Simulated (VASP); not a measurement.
# LiMg2 (P6_3/mmc) in VASP: single point with PBEsol

Aim: the single point of LiMg2 with PBEsol.

Everything below comes from runs of VASP 6.6.1. Logs are shortened: lines on timing, memory, paths and dates and some standing lists are left out, and cuts for length are marked.

### Step 1. The cell of the first run

The structure is hexagonal, space group P6_3/mmc (No. 194). The conventional cell has a = 3.159 Å, b = 3.159 Å, c = 14.971 Å, α = 90.00°, β = 90.00°, γ = 120.00°. Li (site symmetry -6m2) has 6 Mg at 3.06 Å and 6 Li at 3.16 Å within 4.0 Å. Within 4.0 Å of Mg (site symmetry 3m) lie 3 Li at 3.06 Å and 9 Mg at 3.15 to 3.16 Å.

### Step 2. Single point, PBEsol

File POSCAR:

```
LiMg2
1.0
    3.1590937709      0.0000000000      0.0000000000
   -1.5795468855      2.7358554586      0.0000000000
    0.0000000000      0.0000000000     14.9707913700
Li Mg
2 4
Direct
    0.3333333300      0.6666666700      0.2500000000
    0.6666666700      0.3333333300      0.7500000000
    0.6666666700      0.3333333300      0.4140301300
    0.6666666700      0.3333333300      0.0859698700
    0.3333333300      0.6666666700      0.9140301300
    0.3333333300      0.6666666700      0.5859698700
```

File INCAR.step1:

```
SYSTEM = LiMg2
PREC     = Accurate       ! precision mode
ENCUT    = 520            ! plane-wave cutoff, eV
EDIFF    = 1E-6           ! SCF threshold, eV
ISMEAR   = 0              ! smearing method
SIGMA    = 0.05           ! smearing width, eV
LREAL    = .FALSE.        ! projectors in reciprocal space
LASPH    = .TRUE.         ! aspherical terms in the spheres
NELM     = 60             ! most SCF steps
ALGO     = Normal         ! electronic algorithm
ISIF     = 2              ! what is computed and relaxed
LWAVE    = .FALSE.        ! write WAVECAR
LCHARG   = .TRUE.         ! write CHGCAR
GGA      = PS             ! functional
NBANDS   = 16             ! bands
```

File KPOINTS.step1:

```
regular mesh
0
G
  12 12 4
  0 0 0
```

File INCAR.step2:

```
SYSTEM = LiMg2
PREC     = Accurate       ! precision mode
ENCUT    = 520            ! plane-wave cutoff, eV
EDIFF    = 1E-6           ! SCF threshold, eV
ISMEAR   = -5             ! smearing method
SIGMA    = 0.05           ! smearing width, eV
LREAL    = .FALSE.        ! projectors in reciprocal space
LASPH    = .TRUE.         ! aspherical terms in the spheres
NELM     = 60             ! most SCF steps
ALGO     = Normal         ! electronic algorithm
ISIF     = 2              ! what is computed and relaxed
LWAVE    = .FALSE.        ! write WAVECAR
LCHARG   = .FALSE.        ! write CHGCAR
GGA      = PS             ! functional
LORBIT   = 10             ! projections on sites
NEDOS    = 2001           ! points of the DOS
ICHARG   = 11             ! starting density
```

File KPOINTS.step2:

```
regular mesh
0
G
  18 18 6
  0 0 0
```

Potentials or basis: VASP PAW PBE potentials, release 64 (Li_sv, Mg).

Launch:

```console
cat potpaw_PBE.64/Li_sv/POTCAR potpaw_PBE.64/Mg/POTCAR > POTCAR
cp INCAR.step1 INCAR
cp KPOINTS.step1 KPOINTS
mpirun -np 1 vasp_std > vasp.out
cp INCAR.step2 INCAR
cp KPOINTS.step2 KPOINTS
mpirun -np 1 vasp_std > vasp.out
```

OUTCAR:

```text
SYSTEM = LiMg2
   PREC = Accurate
   ENCUT = 520
   EDIFF = 1E-6
   ISMEAR = -5
   LREAL = .FALSE.
   LASPH = .TRUE.
   NELM = 60
   ISIF = 2
   GGA = PS
   LORBIT = 10
   ICHARG = 11

 ion  position               nearest neighbor table
   1  0.333  0.667  0.250-   3 3.06   4 3.06   3 3.06   4 3.06   3 3.06   4 3.06
   2  0.667  0.333  0.750-   5 3.06   6 3.06   5 3.06   6 3.06   5 3.06   6 3.06
   3  0.667  0.333  0.414-   1 3.06   1 3.06   1 3.06   6 3.15   6 3.15   6 3.15
   4  0.667  0.333  0.086-   1 3.06   1 3.06   1 3.06   5 3.15   5 3.15   5 3.15
   5  0.333  0.667  0.914-   2 3.06   2 3.06   2 3.06   4 3.15   4 3.15   4 3.15
   6  0.333  0.667  0.586-   2 3.06   2 3.06   2 3.06   3 3.15   3 3.15   3 3.15

  LATTYP: Found a hexagonal cell.
 ALAT       =     3.1590937709
 C/A-ratio  =     4.7389512486

  Lattice vectors:

 A1 = (   3.1590937709,   0.0000000000,   0.0000000000)
 A2 = (  -1.5795468855,   2.7358554586,   0.0000000000)
 A3 = (   0.0000000000,   0.0000000000,  14.9707913700)

Analysis of symmetry for initial positions (statically):
=====================================================================
 Subroutine PRICEL returns:
 Original cell was already a primitive cell.

 Routine SETGRP: Setting up the symmetry group for a
 hexagonal supercell.

 Subroutine GETGRP returns: Found 24 space group operations
 (whereof 12 operations were pure point group operations)
 out of a pool of 24 trial point group operations.

The static configuration has the point symmetry D_3d.
 The point group associated with its full space group is D_6h.

Analysis of symmetry for dynamics (positions and initial velocities):
=====================================================================
 Subroutine PRICEL returns:
 Original cell was already a primitive cell.

 Routine SETGRP: Setting up the symmetry group for a
 hexagonal supercell.

 Subroutine GETGRP returns: Found 24 space group operations
 (whereof 12 operations were pure point group operations)
 out of a pool of 24 trial point group operations.

The dynamic configuration has the point symmetry D_3d.
 The point group associated with its full space group is D_6h.

 Subroutine INISYM returns: Found 24 space group operations
 (whereof 12 operations are pure point group operations),
 and found     1 'primitive' translations

----------------------------------------------------------------------------------------

                                     Primitive cell

  volume of cell :     129.3899

[... 124 lines left out ...]
   LHFCALC =     F    Hartree Fock is set to
   AEXX    =    0.0000 exact exchange contribution
   IVDW    =     0    specifies the selected vdW correction
   LEPSILON=     F    determine dielectric tensor
   LRPA    =     F    only Hartree local field effects (RPA)
 non-spin polarized calculation
 Fermi weights with tetrahedron method with Bloechl corrections
  energy-cutoff  :      520.00
  volume of cell :      129.39
 maximum number of plane-waves:      3514
 NGX is ok and might be reduce to    24

 number of electron      14.0000008 magnetization

 Free energy of the ion-electron system (eV)
  ---------------------------------------------------
  ext. energy  EPLUGINS =         0.00000000
  ---------------------------------------------------
  free energy    TOTEN  =       -11.00826440 eV

  energy without entropy =      -11.00826440  energy(sigma->0) =      -11.00826440

 E-fermi :   1.9868     XC(G=0):  -8.1492

 val. band max:        2.0513300356   @ k =   0.3333   0.2222   0.0000
 cond. band min:       1.9708144771   @ k =   0.4444   0.1111   0.0000
 fundamental gap:     -0.0805155585
 Fermi energy:         1.9867542805

 k-point     1 :       0.0000    0.0000    0.0000
  band No.  band energies     occupation
      1     -43.6896      2.00000
      2     -43.6895      2.00000
      3      -4.3890      2.00000
      4      -4.2549      2.00000
      5      -2.7142      2.00000
      6      -2.0191      2.00000
      7      -0.5845      2.00000
      8       1.0451      2.00000
      9       2.6603      0.00000
     10       5.5701      0.00000
     11       6.6415      0.00000
[... 309 lines left out ...]
 k-point    24 :       0.3889    0.1111    0.0000
  band No.  band energies     occupation
      1     -43.6807      2.00000
      2     -43.6807      2.00000
      3      -0.4006      2.00000
      4      -0.2084      2.00000
      5       0.9346      2.00000
      6       1.5573      2.00000
      7       1.6411      2.05270
      8       2.2770     -0.14248
      9       2.4341      0.00000
     10       3.6903      0.00000
     11       4.1124      0.00000

 [... further k-points ...]

------------------------ aborting loop because EDIFF is reached ----------------------------------------

  FORCE on cell =-STRESS in cart. coord.  units (eV):
  Direction    XX          YY          ZZ          XY          YZ          ZX
  --------------------------------------------------------------------------------------
  -------------------------------------------------------------------------------------
  Total       -0.5109552     -0.5109552      0.6018630      0.0000000      0.0000000      0.0000000
  in kB       -6.3269296     -6.3269296      7.4525993      0.0000000      0.0000000      0.0000000
  external PRESSURE =      -1.7337533 kB  Pullay stress =       0.0000000 kB

 VOLUME and BASIS-vectors are now :
 -----------------------------------------------------------------------------
  energy-cutoff  :      520.00
  volume of cell :      129.39
      direct lattice vectors                 reciprocal lattice vectors
     3.159093771  0.000000000  0.000000000     0.316546476  0.182758193  0.000000000
    -1.579546886  2.735855459  0.000000000     0.000000000  0.365516386  0.000000000
     0.000000000  0.000000000 14.970791370     0.000000000  0.000000000  0.066796736

 POSITION                                       TOTAL-FORCE (eV/Angst)
 -----------------------------------------------------------------------------------
     -0.00000      1.82390      3.74270         0.000000     -0.000000      0.000000
      1.57955      0.91195     11.22809        -0.000000      0.000000      0.000000
      1.57955      0.91195      6.19836        -0.000000     -0.000000     -0.047295
      1.57955      0.91195      1.28704        -0.000000     -0.000000      0.047295
     -0.00000      1.82390     13.68375        -0.000000      0.000000     -0.047295
     -0.00000      1.82390      8.77243        -0.000000      0.000000      0.047295
 -----------------------------------------------------------------------------------
    total drift:                               -0.000002      0.000001      0.000000

  FREE ENERGIE OF THE ION-ELECTRON SYSTEM (eV)
  ---------------------------------------------------
  free  energy   TOTEN  =       -11.0082643961 eV

  energy  without entropy=      -11.0082643961  energy(sigma->0) =      -11.00826440

 total charge

# of ion       s       p       d       tot
------------------------------------------
    1        2.026   0.055   0.000   2.080
    2        2.026   0.055   0.000   2.080
    3        0.214   0.129   0.010   0.352
    4        0.214   0.129   0.010   0.352
    5        0.214   0.129   0.010   0.352
    6        0.214   0.129   0.010   0.352
--------------------------------------------------
tot          4.906   0.624   0.039   5.569
```

Run time: 2 min. Hardware: 1 thread of Intel Xeon 6975P-C (Granite Rapids), shared host; peak memory 0.37 GiB.

Results:

| Quantity | Value |
| --- | --- |
| Valence electrons inside the program's atomic spheres | Li 2.08; Mg 0.35 |

Levels at points of the mesh, in eV from the Fermi level:
| k point | band 3 | band 4 | band 5 | band 6 | band 7 | band 8 | band 9 | band 10 | band 11 |
| --- | --- | --- | --- | --- | --- | --- | --- | --- | --- |
| (0.00, 0.00, 0.00) | -6.38 | -6.24 | -4.70 | -4.01 | -2.57 | -0.94 | 0.67 | 3.58 | 4.65 |
| (0.50, 0.00, 0.00) | -1.68 | -1.48 | -1.43 | -1.37 | -0.59 | -0.18 | 0.92 | 0.98 | 1.71 |
| (0.00, 0.00, 0.50) | -6.31 | -6.31 | -4.41 | -4.41 | -1.85 | -1.85 | 1.93 | 1.93 | 6.63 |
| (0.50, 0.00, 0.50) | -1.59 | -1.59 | -1.41 | -1.41 | -0.34 | -0.34 | 0.79 | 0.79 | 2.25 |

Caveat: the cutoff is under 1.25 times the usual one of these potentials, so pressure, stress and relaxed cells hold a basis-set (Pulay) error; the PAW data sets were made with another functional, which shifts forces and pressure a little.
